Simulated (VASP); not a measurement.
CuAs2, 3 atoms in the cell. The structure is tetragonal, space group I4/mmm (No. 139). The conventional cell has a = 4.267 Å, b = 4.267 Å, c = 6.066 Å, α = 90.00°, β = 90.00°, γ = 90.00°. As (site symmetry -4m2) has 4 Cu at 2.62 Å as nearest neighbours. Cu (site symmetry 4/mmm) is surrounded by 8 As at 2.62 Å. The cell comes from a database or a generator and needn't be the stable form of this composition.

| Item | Value |
| --- | --- |
| Program | VASP 6.6.1 |
| Task | single point |
| Functional | PBE |
| Potentials or basis | VASP PAW PBE potentials, release 64 (As_GW, Cu_GW) |
| Cutoff | 500 eV |
| k mesh | 5 × 5 × 5 |
| Occupations | gaussian, width 0.02 eV |
| Spin | no spin polarisation |
| Further INCAR settings | ALGO = Normal; EDIFF = 1e-06; NBANDS = 18 |

Potentials or basis: VASP PAW PBE potentials, release 64 (As_GW, Cu_GW).

Command:

```sh
$ cat potpaw_PBE.64/As_GW/POTCAR potpaw_PBE.64/Cu_GW/POTCAR > POTCAR
$ mpirun -np 1 vasp_std > vasp.out
```

Hardware: 1 thread of Intel(R) Xeon(R) 6975P-C (Granite Rapids) (shared host).

**Question.** Estimate the wall time of this run.

**Answer.** Run time: 11 s on 1 thread of Intel(R) Xeon(R) 6975P-C (Granite Rapids) (shared host), peak memory 0.18 GiB. Counts: scf iterations 16, k points 18.
